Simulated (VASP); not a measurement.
# LaMg3 (Pm-3m) in VASP: notebook

LaMg3 is run at these levels: PBEsol; tasks: relaxation of cell and atoms.

Everything below comes from runs of VASP 6.6.1. Logs are shortened: lines on timing, memory, paths and dates and some standing lists are left out, and cuts for length are marked.

### Step 1. The cell of the first run

Symmetry: Pm-3m, No. 221, cubic system. Conventional cell: a = 4.826 Å, b = 4.826 Å, c = 4.826 Å, α = 90.00°, β = 90.00°, γ = 90.00°. La (site symmetry m-3m) has 12 Mg at 3.41 Å within 4.5 Å. Within 4.5 Å of Mg (site symmetry 4/mmm) lie 4 La at 3.41 Å and 8 Mg at 3.41 Å.

### Step 2. Relaxation of cell and atoms, PBEsol, target pressure 30 GPa, at which the enthalpy is minimised

File INCAR:

```
SYSTEM = LaMg3
ALGO     = Normal         ! electronic algorithm
EDIFF    = 1E-6           ! SCF threshold, eV
EDIFFG   = -0.005         ! ionic threshold
ENCUT    = 600            ! plane-wave cutoff, eV
GGA      = PS             ! functional
IBRION   = 2              ! ionic algorithm
ISIF     = 3              ! what is computed and relaxed
ISMEAR   = -1             ! smearing method
LASPH    = .TRUE.         ! aspherical terms in the spheres
LCHARG   = .FALSE.        ! write CHGCAR
LREAL    = .FALSE.        ! projectors in reciprocal space
LWAVE    = .FALSE.        ! write WAVECAR
NELM     = 80             ! most SCF steps
NSW      = 60             ! ionic steps
PREC     = Accurate       ! precision mode
PSTRESS  = 300.0        
SIGMA    = 0.15           ! smearing width, eV
```

File KPOINTS:

```
k-points
0
G
  5 5 5
  0 0 0
```

File POSCAR:

```
LaMg3
1.0
    4.8263130000      0.0000000000      0.0000000000
    0.0000000000      4.8263130000      0.0000000000
    0.0000000000      0.0000000000      4.8263130000
La Mg
1 3
Direct
    0.0000000000      0.0000000000      0.0000000000
    0.5000000000      0.5000000000      0.0000000000
    0.5000000000      0.0000000000      0.5000000000
    0.0000000000      0.5000000000      0.5000000000
```

Potentials or basis: VASP PAW PBE potentials, release 64 (La, Mg).

The run is started by

```console
$ cat potpaw_PBE.64/La/POTCAR potpaw_PBE.64/Mg/POTCAR > POTCAR
$ mpirun -np 1 vasp_std > vasp.out
```

OUTCAR:

```text
SYSTEM = LaMg3
   EDIFF = 1E-6
   EDIFFG = -0.005
   ENCUT = 600
   GGA = PS
   IBRION = 2
   ISIF = 3
   ISMEAR = -1
   LASPH = .TRUE.
   LREAL = .FALSE.
   NELM = 80
   NSW = 60
   PREC = Accurate
   PSTRESS = 300.0

 ion  position               nearest neighbor table
   1  0.000  0.000  0.000-   2 3.41   3 3.41   4 3.41   3 3.41   4 3.41   2 3.41   4 3.41   4 3.41
                             2 3.41   3 3.41   3 3.41   2 3.41
   2  0.500  0.500  0.000-   1 3.41   3 3.41   4 3.41   3 3.41   4 3.41   1 3.41   3 3.41   3 3.41
                             1 3.41   4 3.41   4 3.41   1 3.41
   3  0.500  0.000  0.500-   1 3.41   2 3.41   4 3.41   1 3.41   2 3.41   2 3.41   4 3.41   2 3.41
                             1 3.41   4 3.41   1 3.41   4 3.41
   4  0.000  0.500  0.500-   1 3.41   2 3.41   3 3.41   1 3.41   2 3.41   1 3.41   3 3.41   1 3.41
                             2 3.41   3 3.41   2 3.41   3 3.41

  LATTYP: Found a simple cubic cell.
 ALAT       =     4.8263130000

  Lattice vectors:

 A1 = (   4.8263130000,   0.0000000000,   0.0000000000)
 A2 = (   0.0000000000,   4.8263130000,   0.0000000000)
 A3 = (   0.0000000000,   0.0000000000,   4.8263130000)

Analysis of symmetry for initial positions (statically):
=====================================================================
 Subroutine PRICEL returns:
 Original cell was already a primitive cell.

 Routine SETGRP: Setting up the symmetry group for a
 simple cubic supercell.

 Subroutine GETGRP returns: Found 48 space group operations
 (whereof 48 operations were pure point group operations)
 out of a pool of 48 trial point group operations.

The static configuration has the point symmetry O_h .

Analysis of symmetry for dynamics (positions and initial velocities):
=====================================================================
 Subroutine PRICEL returns:
 Original cell was already a primitive cell.

 Routine SETGRP: Setting up the symmetry group for a
 simple cubic supercell.

 Subroutine GETGRP returns: Found 48 space group operations
 (whereof 48 operations were pure point group operations)
 out of a pool of 48 trial point group operations.

The dynamic configuration has the point symmetry O_h .

 Subroutine INISYM returns: Found 48 space group operations
 (whereof 48 operations are pure point group operations),
 and found     1 'primitive' translations

----------------------------------------------------------------------------------------

                                     Primitive cell

  volume of cell :     112.4207

  direct lattice vectors                    reciprocal lattice vectors
     4.826313000  0.000000000  0.000000000     0.207197503  0.000000000  0.000000000
     0.000000000  4.826313000  0.000000000     0.000000000  0.207197503  0.000000000
     0.000000000  0.000000000  4.826313000     0.000000000  0.000000000  0.207197503

  length of vectors
     4.826313000  4.826313000  4.826313000     0.207197503  0.207197503  0.207197503

  position of ions in fractional coordinates (direct lattice)
     0.000000000  0.000000000  0.000000000
     0.500000000  0.500000000  0.000000000
     0.500000000  0.000000000  0.500000000
     0.000000000  0.500000000  0.500000000

  ion indices of the primitive-cell ions
   primitive index   ion index
                 1           1
                 2           2
                 3           3
                 4           4

----------------------------------------------------------------------------------------

 KPOINTS: k-points

Automatic generation of k-mesh.
 Grid dimensions read from file:
 generate k-points for:    5    5    5

 Generating k-lattice:

  Cartesian coordinates                     Fractional coordinates (reciprocal lattice)
     0.041439501  0.000000000  0.000000000     0.200000000  0.000000000  0.000000000
     0.000000000  0.041439501  0.000000000     0.000000000  0.200000000  0.000000000
     0.000000000  0.000000000  0.041439501     0.000000000  0.000000000  0.200000000

  Length of vectors
     0.041439501  0.041439501  0.041439501

  Shift w.r.t. Gamma in fractional coordinates (k-lattice)
     0.000000000  0.000000000  0.000000000

 Subroutine IBZKPT returns following result:
 ===========================================

 Found     10 irreducible k-points:

 Following reciprocal coordinates:
            Coordinates               Weight
  0.000000  0.000000  0.000000      1.000000
  0.200000  0.000000  0.000000      6.000000
  0.400000  0.000000  0.000000      6.000000
  0.200000  0.200000  0.000000     12.000000
  0.400000  0.200000  0.000000     24.000000
  0.400000  0.400000  0.000000     12.000000
  0.200000  0.200000  0.200000      8.000000
  0.400000  0.200000  0.200000     24.000000
  0.400000  0.400000  0.200000     24.000000
  0.400000  0.400000  0.400000      8.000000
   k-points           NKPTS =     10   k-points in BZ     NKDIM =     10   number of bands    NBANDS=     12
   number of dos      NEDOS =    301   number of ions     NIONS =      4
   total plane-waves  NPLWV =  64000
   dimension x,y,z NGX =    40 NGY =   40 NGZ =   40
   dimension x,y,z NGXF=    80 NGYF=   80 NGZF=   80
   ions per type =               1   3
   NGX,Y,Z   is equivalent  to a cutoff of  13.78, 13.78, 13.78 a.u.
   NGXF,Y,Z  is equivalent  to a cutoff of  27.56, 27.56, 27.56 a.u.
 SYSTEM =  LaMg3
   PREC   = accura    normal or accurate (medium, high low for compatibility)
   ISTART =      0    job   : 0-new  1-cont  2-samecut
   ICHARG =      2    charge: 1-file 2-atom 10-const
   ISPIN  =      1    spin polarized calculation?
   LNONCOLLINEAR =      F non collinear calculations
   LSORBIT =      F    spin-orbit coupling
   LASPH  =      T    aspherical Exc in radial PAW
   ENCUT  =  600.0 eV  44.10 Ry    6.64 a.u.   9.64  9.64  9.64*2*pi/ulx,y,z
   NELM   =     80;   NELMIN=  2; NELMDL= -5     # of ELM steps
   EDIFF  = 0.1E-05   stopping-criterion for ELM
   LREAL  =      F    real-space projection
   EDIFFG = -.5E-02   stopping-criterion for IOM
   NSW    =     60    number of steps for IOM
   IBRION =      2    ionic relax: 0-MD 1-quasi-New 2-CG
   NFREE  =      1    steps in history (QN), initial steepest desc. (CG)
   ISIF   =      3    stress and relaxation
   ISYM   =      2    0-nonsym 1-usesym 2-fastsym
   POTIM  = 0.5000    time-step for ionic-motion
   TEBEG  =    0.0;   TEEND  =   0.0 temperature during run
   PSTRESS=  300.0 pullay stress
   NELECT =      17.0000    total number of electrons
   NUPDOWN=      -1.0000    fix difference up-down
   EMIN   =  10.00;   EMAX   =-10.00  energy-range for DOS
   EFERMI =   0.00;   METHOD = LEGACY
   ISMEAR =    -1;   SIGMA  =   0.15  broadening in eV -4-tet -1-fermi 0-gaus
   EFERMI_NEDOS =   21; number of points for ismear=-14 and -15
   IALGO  =     38    algorithm
   IMIX   =      4    mixing-type and parameters
     AMIX     =   0.40;   BMIX     =  1.00
     AMIX_MAG =   1.60;   BMIX_MAG =  1.00
  volume/ion in A,a.u.               =      28.11       189.66
  Fermi-wavevector in a.u.,A,eV,Ry     =   0.872186  1.648192 10.350060  0.760708
  Thomas-Fermi vector in A             =   1.991399
   LORBIT       =      0    0 simple, 1 ext, 2 COOP (PROOUT), +10 PAW based schemes
   GGA     = PS    functional components
   LHFCALC =     F    Hartree Fock is set to
   AEXX    =    0.0000 exact exchange contribution
   IVDW    =     0    specifies the selected vdW correction
   LEPSILON=     F    determine dielectric tensor
   LRPA    =     F    only Hartree local field effects (RPA)
 conjugate gradient relaxation of ions
 non-spin polarized calculation
  energy-cutoff  :      600.00
  volume of cell :      112.42
 maximum number of plane-waves:      3791
 NGX is ok and might be reduce to    40
   NGX = 19   NGY = 19   NGZ = 19

--------------------------------------- Ionic step        1  -------------------------------------------

 number of electron      17.0000000 magnetization

 Free energy of the ion-electron system (eV)
  ---------------------------------------------------
  ext. energy  EPLUGINS =         0.00000000
  ---------------------------------------------------
  free energy    TOTEN  =       -10.78834223 eV

  energy without entropy =      -10.48698392  energy(sigma->0) =      -10.63766307

 E-fermi :   3.7517     XC(G=0):  -8.7246

 val. band max:        3.6595248367   @ k =   0.4000   0.4000   0.2000
 cond. band min:       3.7831159497   @ k =   0.4000   0.2000   0.0000
 fundamental gap:      0.1235911130
 Fermi energy:         3.7517462754

 k-point     1 :       0.0000    0.0000    0.0000
  band No.  band energies     occupation
      1     -28.9667      2.00000
      2     -12.6536      2.00000
      3     -12.6536      2.00000
      4     -12.6536      2.00000
      5      -1.7211      2.00000
      6       2.6195      1.99895
      7       2.6195      1.99895
      8       4.4095      0.02462
      9       4.4095      0.02462
     10       4.4095      0.02462
     11       5.5071      0.00002
     12       5.5072      0.00002

 k-point     2 :       0.2000    0.0000    0.0000
  band No.  band energies     occupation
      1     -28.9657      2.00000
      2     -12.6862      2.00000
      3     -12.6510      2.00000
      4     -12.6510      2.00000
      5      -1.4107      2.00000
      6       2.0704      1.99997
      7       2.7891      1.99674
      8       4.0486      0.24291
      9       4.0486      0.24291
     10       4.3832      0.02927
     11       5.3570      0.00005
     12       5.3768      0.00004
[... 417 lines left out ...]
 POSITION                                       TOTAL-FORCE (eV/Angst)
 -----------------------------------------------------------------------------------
      0.00000      0.00000      0.00000        -0.000000     -0.000000      0.000000
      2.08946      2.08946      0.00000        -0.000000     -0.000000      0.000000
      2.08946     -0.00000      2.08946         0.000000      0.000000      0.000000
     -0.00000      2.08946      2.08946         0.000000      0.000000      0.000000
 -----------------------------------------------------------------------------------
    total drift:                               -0.000000      0.000000      0.000000

  FREE ENERGIE OF THE ION-ELECTRON SYSTEM (eV)
  ---------------------------------------------------
  free  energy   TOTEN  =        -8.3720198014 eV

  energy  without entropy=       -8.1768226374  energy(sigma->0) =       -8.27442122

  enthalpy is  TOTEN    =         5.2927889697 eV   P V=       13.6648087711

--------------------------------------- Ionic step        5  -------------------------------------------

 number of electron      16.9999999 magnetization

 Free energy of the ion-electron system (eV)
  ---------------------------------------------------
  ext. energy  EPLUGINS =         0.00000000
  ---------------------------------------------------
  free energy    TOTEN  =        -8.23352572 eV

  energy without entropy =       -8.04186645  energy(sigma->0) =       -8.13769609

 E-fermi :   7.0587     XC(G=0): -10.3624

 val. band max:        7.0210452201   @ k =   0.2000   0.2000   0.2000
 cond. band min:       7.2160613788   @ k =   0.4000   0.4000   0.0000
 fundamental gap:      0.1950161587
 Fermi energy:         7.0586734601

 k-point     1 :       0.0000    0.0000    0.0000
  band No.  band energies     occupation
      1     -24.7570      2.00000
      2      -8.6439      2.00000
      3      -8.6439      2.00000
      4      -8.6439      2.00000
      5       0.4064      2.00000
      6       5.1178      2.00000
      7       5.1178      2.00000
      8       8.2587      0.00067
      9       8.2587      0.00067
     10       8.2587      0.00067
     11       9.1183      0.00000
     12       9.1183      0.00000

 k-point     2 :       0.2000    0.0000    0.0000
  band No.  band energies     occupation
      1     -24.7473      2.00000
      2      -8.8271      2.00000
      3      -8.6310      2.00000
      4      -8.6310      2.00000
      5       0.9010      2.00000
      6       5.0781      2.00000
      7       5.2956      1.99998
      8       7.3702      0.22274
      9       7.3702      0.22274
     10       7.6658      0.03434
     11       9.2589      0.00000
     12       9.3209      0.00000
[... 131 lines left out ...]
 VOLUME and BASIS-vectors are now :
 -----------------------------------------------------------------------------
  energy-cutoff  :      600.00
  volume of cell :       72.22
      direct lattice vectors                 reciprocal lattice vectors
     4.164447290 -0.000000000  0.000000000     0.240127904 -0.000000000  0.000000000
     0.000000000  4.164447290  0.000000000     0.000000000  0.240127904  0.000000000
    -0.000000000 -0.000000000  4.164447290    -0.000000000 -0.000000000  0.240127904

 POSITION                                       TOTAL-FORCE (eV/Angst)
 -----------------------------------------------------------------------------------
      0.00000      0.00000      0.00000         0.000000      0.000000      0.000000
      2.08222      2.08222      0.00000        -0.000000     -0.000000      0.000000
      2.08222     -0.00000      2.08222         0.000000      0.000000      0.000000
     -0.00000      2.08222      2.08222        -0.000000     -0.000000      0.000000
 -----------------------------------------------------------------------------------
    total drift:                               -0.000000      0.000000      0.000000

  FREE ENERGIE OF THE ION-ELECTRON SYSTEM (eV)
  ---------------------------------------------------
  free  energy   TOTEN  =        -8.2335257168 eV

  energy  without entropy=       -8.0418664538  energy(sigma->0) =       -8.13769609

  enthalpy is  TOTEN    =         5.2897773522 eV   P V=       13.5233030689

 reached required accuracy - stopping structural energy minimisation
```

Wall time 80 s (1 thread of Intel Xeon 6975P-C (Granite Rapids), shared host); peak memory 0.27 GiB.

Results:

```yaml
Free_energy: -8.2335 eV
Relaxed_volume: 18.06 Å³/atom
Relaxed_cell: a = 4.164 Å, b = 4.164 Å, c = 4.164 Å, α = 90.00°, β = 90.00°, γ = 90.00°
Space_group_after_relaxing_to_0.1_Å: Pm-3m (No. 221)
Energy_change_on_relaxing_the_run_minimises_the_enthalpy: +638.7 meV/atom
Ionic_steps: 5
Pressure_after_relaxing: 30.0 GPa
Band_gap_on_the_k_mesh: zero (an odd number of electrons rules out a gap without spin polarisation)
```

Step by step:
```csv
step,energy change (eV),largest force (eV/Å),pressure (GPa),volume (Å³)
1,0.0000,0.0000,-0.94,112.42
2,14.5319,0.0000,143.36,45.22
3,2.0355,0.0000,25.28,75.24
4,2.4163,0.0000,28.75,72.98
5,2.5548,0.0000,30.00,72.22
```

Final structure:
```xyz
4
Lattice="4.1644 0.0000 0.0000 0.0000 4.1644 0.0000 0.0000 0.0000 4.1644" Properties=species:S:1:pos:R:3 pbc="T T T"
La    0.0000    0.0000    0.0000
Mg    2.0822    2.0822    0.0000
Mg    2.0822    0.0000    2.0822
Mg    0.0000    2.0822    2.0822
```

Caveat: the cell is relaxed towards a set pressure, so the run minimises the enthalpy, not the energy; the volume moved by over 15 % at a fixed basis, so the end points are rough; the PAW data sets were made with another functional, which shifts forces and pressure a little; spin-orbit coupling is left out, which moves the levels of the heavy elements.

[end of part 1 of 2]
